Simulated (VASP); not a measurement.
# AlRh (Pm-3m) in VASP: a series of runs

Runs on AlRh. Level: PBEsol. Tasks: single point, relaxation of cell and atoms.

All numbers are computed with VASP 6.6.1; they aren't measurements. Logs are shortened: lines on timing, memory, paths and dates and some standing lists are left out, and cuts for length are marked.

## 1. The cell of the first run

Symmetry: Pm-3m, No. 221, cubic system. The conventional cell has a = 2.981 Å, b = 2.981 Å, c = 2.981 Å, α = 90.00°, β = 90.00°, γ = 90.00°. Al (site symmetry m-3m) has 8 Rh at 2.58 Å and 6 Al at 2.98 Å within 3.4 Å. Within 3.4 Å of Rh (site symmetry m-3m) lie 8 Al at 2.58 Å and 6 Rh at 2.98 Å.

## 2. Single point, PBEsol

Input file INCAR:

```
PREC = Accurate
ENCUT = 500
EDIFF = 1E-6
ISMEAR = 0
SIGMA = 0.1
LREAL = F
LASPH = T
NELM = 120
ALGO = Normal
ISIF = 2
LWAVE = F
LCHARG = F
GGA = PS
NBANDS = 16
GGA_COMPAT = F
```

Input file KPOINTS:

```
regular mesh
0
Gamma
  6 6 6
```

Input file POSCAR:

```
AlRh
1.0
    2.9806830432      0.0000000000      0.0000000000
    0.0000000000      2.9806830432      0.0000000000
    0.0000000000      0.0000000000      2.9806830432
Al Rh
1 1
Direct
    0.0000000000      0.0000000000      0.0000000000
    0.5000000000      0.5000000000      0.5000000000
```

Potentials or basis: VASP PAW PBE potentials, release 64 (Al, Rh_pv).

On the command line:

```bash
$ cat potpaw_PBE.64/Al/POTCAR potpaw_PBE.64/Rh_pv/POTCAR > POTCAR
$ mpirun -np 1 vasp_std > vasp.out
```

OUTCAR:

```text
PREC = Accurate
   ENCUT = 500
   EDIFF = 1E-6
   ISMEAR = 0
   LREAL = F
   LASPH = T
   NELM = 120
   ISIF = 2
   GGA = PS

 ion  position               nearest neighbor table
   1  0.000  0.000  0.000-   2 2.58   2 2.58   2 2.58   2 2.58   2 2.58   2 2.58   2 2.58   2 2.58

   2  0.500  0.500  0.500-   1 2.58   1 2.58   1 2.58   1 2.58   1 2.58   1 2.58   1 2.58   1 2.58

  LATTYP: Found a simple cubic cell.
 ALAT       =     2.9806830432

  Lattice vectors:

 A1 = (   2.9806830432,   0.0000000000,   0.0000000000)
 A2 = (   0.0000000000,   2.9806830432,   0.0000000000)
 A3 = (   0.0000000000,   0.0000000000,   2.9806830432)

Analysis of symmetry for initial positions (statically):
=====================================================================
 Subroutine PRICEL returns:
 Original cell was already a primitive cell.

 Routine SETGRP: Setting up the symmetry group for a
 simple cubic supercell.

 Subroutine GETGRP returns: Found 48 space group operations
 (whereof 48 operations were pure point group operations)
 out of a pool of 48 trial point group operations.

The static configuration has the point symmetry O_h .

Analysis of symmetry for dynamics (positions and initial velocities):
=====================================================================
 Subroutine PRICEL returns:
 Original cell was already a primitive cell.

 Routine SETGRP: Setting up the symmetry group for a
 simple cubic supercell.

 Subroutine GETGRP returns: Found 48 space group operations
 (whereof 48 operations were pure point group operations)
 out of a pool of 48 trial point group operations.

The dynamic configuration has the point symmetry O_h .

 Subroutine INISYM returns: Found 48 space group operations
 (whereof 48 operations are pure point group operations),
 and found     1 'primitive' translations

----------------------------------------------------------------------------------------

                                     Primitive cell

  volume of cell :      26.4818

  direct lattice vectors                    reciprocal lattice vectors
     2.980683043  0.000000000  0.000000000     0.335493572  0.000000000  0.000000000
     0.000000000  2.980683043  0.000000000     0.000000000  0.335493572  0.000000000
     0.000000000  0.000000000  2.980683043     0.000000000  0.000000000  0.335493572

  length of vectors
     2.980683043  2.980683043  2.980683043     0.335493572  0.335493572  0.335493572

  position of ions in fractional coordinates (direct lattice)
     0.000000000  0.000000000  0.000000000
     0.500000000  0.500000000  0.500000000

  ion indices of the primitive-cell ions
   primitive index   ion index
                 1           1
                 2           2

----------------------------------------------------------------------------------------

 KPOINTS: regular mesh

Automatic generation of k-mesh.
 Grid dimensions read from file:
 generate k-points for:    6    6    6

 Generating k-lattice:

  Cartesian coordinates                     Fractional coordinates (reciprocal lattice)
     0.055915595  0.000000000  0.000000000     0.166666667  0.000000000  0.000000000
     0.000000000  0.055915595  0.000000000     0.000000000  0.166666667  0.000000000
     0.000000000  0.000000000  0.055915595     0.000000000  0.000000000  0.166666667

  Length of vectors
     0.055915595  0.055915595  0.055915595

  Shift w.r.t. Gamma in fractional coordinates (k-lattice)
     0.000000000  0.000000000  0.000000000

 Subroutine IBZKPT returns following result:
 ===========================================

 Found     20 irreducible k-points:

 Following reciprocal coordinates:
            Coordinates               Weight
  0.000000  0.000000  0.000000      1.000000
  0.166667  0.000000  0.000000      6.000000
  0.333333  0.000000  0.000000      6.000000
  0.500000  0.000000  0.000000      3.000000
  0.166667  0.166667  0.000000     12.000000
  0.333333  0.166667  0.000000     24.000000
[... 12 lines left out ...]
  0.500000  0.500000  0.333333      6.000000
  0.500000  0.500000  0.500000      1.000000
   k-points           NKPTS =     20   k-points in BZ     NKDIM =     20   number of bands    NBANDS=     16
   number of dos      NEDOS =    301   number of ions     NIONS =      2
   total plane-waves  NPLWV =  13824
   dimension x,y,z NGX =    24 NGY =   24 NGZ =   24
   dimension x,y,z NGXF=    48 NGYF=   48 NGZF=   48
   ions per type =               1   1
   NGX,Y,Z   is equivalent  to a cutoff of  13.39, 13.39, 13.39 a.u.
   NGXF,Y,Z  is equivalent  to a cutoff of  26.77, 26.77, 26.77 a.u.
 SYSTEM =  unknown system
   PREC   = accura    normal or accurate (medium, high low for compatibility)
   ISTART =      0    job   : 0-new  1-cont  2-samecut
   ICHARG =      2    charge: 1-file 2-atom 10-const
   ISPIN  =      1    spin polarized calculation?
   LNONCOLLINEAR =      F non collinear calculations
   LSORBIT =      F    spin-orbit coupling
   LASPH  =      T    aspherical Exc in radial PAW
   ENCUT  =  500.0 eV  36.75 Ry    6.06 a.u.   5.43  5.43  5.43*2*pi/ulx,y,z
   NELM   =    120;   NELMIN=  2; NELMDL= -5     # of ELM steps
   EDIFF  = 0.1E-05   stopping-criterion for ELM
   LREAL  =      F    real-space projection
   EDIFFG = 0.1E-04   stopping-criterion for IOM
   NSW    =      0    number of steps for IOM
   IBRION =     -1    ionic relax: 0-MD 1-quasi-New 2-CG
   NFREE  =      0    steps in history (QN), initial steepest desc. (CG)
   ISIF   =      2    stress and relaxation
   ISYM   =      2    0-nonsym 1-usesym 2-fastsym
   POTIM  = 0.5000    time-step for ionic-motion
   TEBEG  =    0.0;   TEEND  =   0.0 temperature during run
   PSTRESS=    0.0 pullay stress
   NELECT =      18.0000    total number of electrons
   NUPDOWN=      -1.0000    fix difference up-down
   EMIN   =  10.00;   EMAX   =-10.00  energy-range for DOS
   EFERMI =   0.00;   METHOD = LEGACY
   ISMEAR =     0;   SIGMA  =   0.10  broadening in eV -4-tet -1-fermi 0-gaus
   EFERMI_NEDOS =   21; number of points for ismear=-14 and -15
   IALGO  =     38    algorithm
   IMIX   =      4    mixing-type and parameters
     AMIX     =   0.40;   BMIX     =  1.00
     AMIX_MAG =   1.60;   BMIX_MAG =  1.00
  volume/ion in A,a.u.               =      13.24        89.35
  Fermi-wavevector in a.u.,A,eV,Ry     =   1.439406  2.720082 28.189756  2.071889
  Thomas-Fermi vector in A             =   2.558265
   LORBIT       =      0    0 simple, 1 ext, 2 COOP (PROOUT), +10 PAW based schemes
   GGA     = PS    functional components
   LHFCALC =     F    Hartree Fock is set to
   AEXX    =    0.0000 exact exchange contribution
   IVDW    =     0    specifies the selected vdW correction
   LEPSILON=     F    determine dielectric tensor
   LRPA    =     F    only Hartree local field effects (RPA)
 non-spin polarized calculation
 Gauss-broadening in eV      SIGMA  =   0.10
  energy-cutoff  :      500.00
  volume of cell :       26.48
 maximum number of plane-waves:       691
 NGX is ok and might be reduce to    24
   NGX = 11   NGY = 11   NGZ = 11

 number of electron      17.9999996 magnetization

 Free energy of the ion-electron system (eV)
  ---------------------------------------------------
  ext. energy  EPLUGINS =         0.00000000
  ---------------------------------------------------
  free energy    TOTEN  =       -14.40754802 eV

  energy without entropy =      -14.40546448  energy(sigma->0) =      -14.40650625

 E-fermi :  11.5495     XC(G=0): -12.7476

 val. band max:       11.4821240309   @ k =   0.5000   0.3333   0.0000
 cond. band min:      11.7524882891   @ k =   0.5000   0.1667   0.0000
 fundamental gap:      0.2703642583
 Fermi energy:        11.5495210763

 k-point     1 :       0.0000    0.0000    0.0000
  band No.  band energies     occupation
      1     -35.1626      2.00000
      2     -35.1626      2.00000
      3     -35.1626      2.00000
      4       0.6632      2.00000
      5       6.5399      2.00000
      6       6.5399      2.00000
[... 8 lines left out ...]
     15      25.2861      0.00000
     16      30.7589      0.00000

 k-point     2 :       0.1667    0.0000    0.0000
  band No.  band energies     occupation
      1     -35.1998      2.00000
      2     -35.1595      2.00000
      3     -35.1595      2.00000
      4       1.1822      2.00000
      5       6.6761      2.00000
      6       6.6975      2.00000
[... 8 lines left out ...]
     15      27.0870      0.00000
     16      28.4906      0.00000

 k-point     3 :       0.3333    0.0000    0.0000
  band No.  band energies     occupation
      1     -35.2736      2.00000
      2     -35.1534      2.00000
      3     -35.1534      2.00000
      4       2.6242      2.00000
      5       6.3645      2.00000
      6       7.0420      2.00000
[... 8 lines left out ...]
     15      25.2735      0.00000
     16      25.2735      0.00000

 k-point     4 :       0.5000    0.0000    0.0000
  band No.  band energies     occupation
      1     -35.3102      2.00000
      2     -35.1503      2.00000
      3     -35.1503      2.00000
      4       4.4479      2.00000
      5       4.8579      2.00000
      6       7.2323      2.00000
[... 8 lines left out ...]
     15      22.9090      0.00000
     16      23.9590      0.00000
[... 248 lines left out ...]
 k-point    18 :       0.5000    0.3333    0.3333
  band No.  band energies     occupation
      1     -35.2851      2.00000
      2     -35.2469      2.00000
      3     -35.2457      2.00000
      4       5.1422      2.00000
      5       6.1628      2.00000
      6       6.2678      2.00000
[... 8 lines left out ...]
     15      21.2265      0.00000
     16      25.7539      0.00000

 k-point    19 :       0.5000    0.5000    0.3333
  band No.  band energies     occupation
      1     -35.2812      2.00000
      2     -35.2812      2.00000
      3     -35.2427      2.00000
      4       5.2373      2.00000
      5       6.0164      2.00000
      6       6.0164      2.00000
[... 8 lines left out ...]
     15      19.8478      0.00000
     16      23.5170      0.00000

 k-point    20 :       0.5000    0.5000    0.5000
  band No.  band energies     occupation
      1     -35.2773      2.00000
      2     -35.2773      2.00000
      3     -35.2773      2.00000
      4       5.6263      2.00000
      5       5.6263      2.00000
      6       5.6263      2.00000
[... 8 lines left out ...]
     15      18.2309      0.00000
     16      21.5372      0.00000

------------------------ aborting loop because EDIFF is reached ----------------------------------------

  FORCE on cell =-STRESS in cart. coord.  units (eV):
  Direction    XX          YY          ZZ          XY          YZ          ZX
  --------------------------------------------------------------------------------------
  -------------------------------------------------------------------------------------
  Total       -0.2542693     -0.2542693     -0.2542693      0.0000000      0.0000000     -0.0000000
  in kB      -15.3835667    -15.3835667    -15.3835667      0.0000000      0.0000000     -0.0000000
  external PRESSURE =     -15.3835667 kB  Pullay stress =       0.0000000 kB

 VOLUME and BASIS-vectors are now :
 -----------------------------------------------------------------------------
  energy-cutoff  :      500.00
  volume of cell :       26.48
      direct lattice vectors                 reciprocal lattice vectors
     2.980683043  0.000000000  0.000000000     0.335493572  0.000000000  0.000000000
     0.000000000  2.980683043  0.000000000     0.000000000  0.335493572  0.000000000
     0.000000000  0.000000000  2.980683043     0.000000000  0.000000000  0.335493572

 POSITION                                       TOTAL-FORCE (eV/Angst)
 -----------------------------------------------------------------------------------
      0.00000      0.00000      0.00000         0.000000      0.000000      0.000000
      1.49034      1.49034      1.49034         0.000000      0.000000      0.000000
 -----------------------------------------------------------------------------------
    total drift:                                0.000000     -0.000000     -0.000000

  FREE ENERGIE OF THE ION-ELECTRON SYSTEM (eV)
  ---------------------------------------------------
  free  energy   TOTEN  =       -14.4075480237 eV

  energy  without entropy=      -14.4054644810  energy(sigma->0) =      -14.40650625
```

Run time: 12 s. Hardware: 1 thread of Intel Xeon Platinum 8375C at 2.90GHz (Ice Lake), shared host; peak memory 0.13 GiB.

What came out:

```yaml
Free_energy: -14.4075 eV
Pressure: -1.5 GPa
Band_gap_on_the_k_mesh: zero (band 9 reaches 13.27 eV, above the bottom of band 10 at 10.97 eV)
```

Levels at points of the mesh, in eV from the Fermi level:
| k point | band 6 | band 7 | band 8 | band 9 | band 10 | band 11 | band 12 | band 13 |
| --- | --- | --- | --- | --- | --- | --- | --- | --- |
| (0.00, 0.00, 0.00) | -5.01 | -1.74 | -1.74 | -1.74 | 4.98 | 4.98 | 4.98 | 9.53 |
| (0.50, 0.00, 0.00) | -4.32 | -3.24 | -3.24 | -1.53 | 0.25 | 6.61 | 9.88 | 9.88 |
| (0.50, 0.50, 0.00) | -2.89 | -2.89 | -2.59 | -2.59 | -0.58 | 3.39 | 4.36 | 9.79 |
| (0.50, 0.50, 0.50) | -5.92 | -0.50 | -0.50 | 1.72 | 2.77 | 2.77 | 2.77 | 6.68 |

Caveat: the PAW data sets were made with another functional, which shifts forces and pressure a little.

(Continued in part 2 of 2.)
